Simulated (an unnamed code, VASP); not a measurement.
# Two plane-wave programs on CrGa4

The input INCAR:

```
ALGO = Normal
EDIFF = 1E-7
ENCUT = 520
GGA = PE
ISIF = 2
ISMEAR = 0
LASPH = True
LCHARG = False
LREAL = False
LWAVE = False
NBANDS = 40
NELM = 100
PREC = Accurate
SIGMA = 0.1
```

Contents of KPOINTS:

```
k-points
0
Gamma
  4 4 4
```

The input POSCAR:

```
CrGa4
1.0
   -2.7990410000      2.7990410000      2.7990410000
    2.7990410000     -2.7990410000      2.7990410000
    2.7990410000      2.7990410000     -2.7990410000
Cr Ga
1 4
Direct
    0.0000000000      0.0000000000      0.0000000000
    0.0000000000      0.0000000000      0.5000000000
    0.0000000000      0.5000000000      0.0000000000
    0.5000000000      0.0000000000      0.0000000000
    0.5000000000      0.5000000000      0.5000000000
```

Input for the unnamed code:

```yaml
crystal:
  lattice:
    - [-2.799041, 2.799041, 2.799041]
    - [2.799041, -2.799041, 2.799041]
    - [2.799041, 2.799041, -2.799041]
  atoms:
    - { symbol: Cr, position: [0.0, 0.0, 0.0] }
    - { symbol: Ga, position: [0.0, 0.0, 0.5] }
    - { symbol: Ga, position: [0.0, 0.5, 0.0] }
    - { symbol: Ga, position: [0.5, 0.0, 0.0] }
    - { symbol: Ga, position: [0.5, 0.5, 0.5] }
basis:
  ecutwfc: 420
kpoints:
  mp_grid: { grid: [4, 4, 4] }
hamiltonian:
  xc: pbe
scf:
  occupations: { method: gaussian, width: 0.1 }
output:
  forces: true
  stress: true
  eigenvalues: true
```

The cell comes from a database or a generator and needn't be the stable form of this composition.

Alike in both runs: task single point; functional PBE; k mesh 4 × 4 × 4; occupations gaussian, width 0.1 eV; no spin polarisation.

```csv
,VASP,unnamed code
version,VASP 6.6.1,unnamed code
potentials or method,"VASP PAW PBE potentials, release 64 (Cr_pv, Ga_d)","scalar-relativistic, plane waves, PAW"
plane-wave cutoff (eV),520,420
valence electrons in the cell,64,66
```

```tsv
	VASP	unnamed code	unnamed code less VASP
gap on the k mesh at the Fermi level (eV)	none	none	-
pressure (GPa)	3.4	3.2	-0.16
```

A gap of «none» marks a metal or a gap that the smearing closes. The two sets of potentials don't hold the same shells in valence.

Caveats: the k mesh is coarse (spacing up to 0.40 Å⁻¹), so the values aren't converged. Spin polarisation is off, so any magnetic state and its effect on volume and gap are missing.

Cost of the runs:

|  | unnamed code | VASP |
| --- | --- | --- |
| wall time | 2.2 s | not given |
| run on | 1 thread | 1 core |
| processor | Arm Neoverse V1 | Intel Xeon Platinum 8259CL (Skylake/Cascade Lake) |
| launch command | `dft run input.yaml --threads 1 --pin off --max-ram 2560MiB --backend cpu --events-out ev --progress --plain --runs-dir out` | `mpirun -np 1 vasp_std > vasp.out` |

Each time is that of a single run on a host shared with other jobs, which can slow it. A run may also have computed things that aren't shown. The unnamed code was a development build.
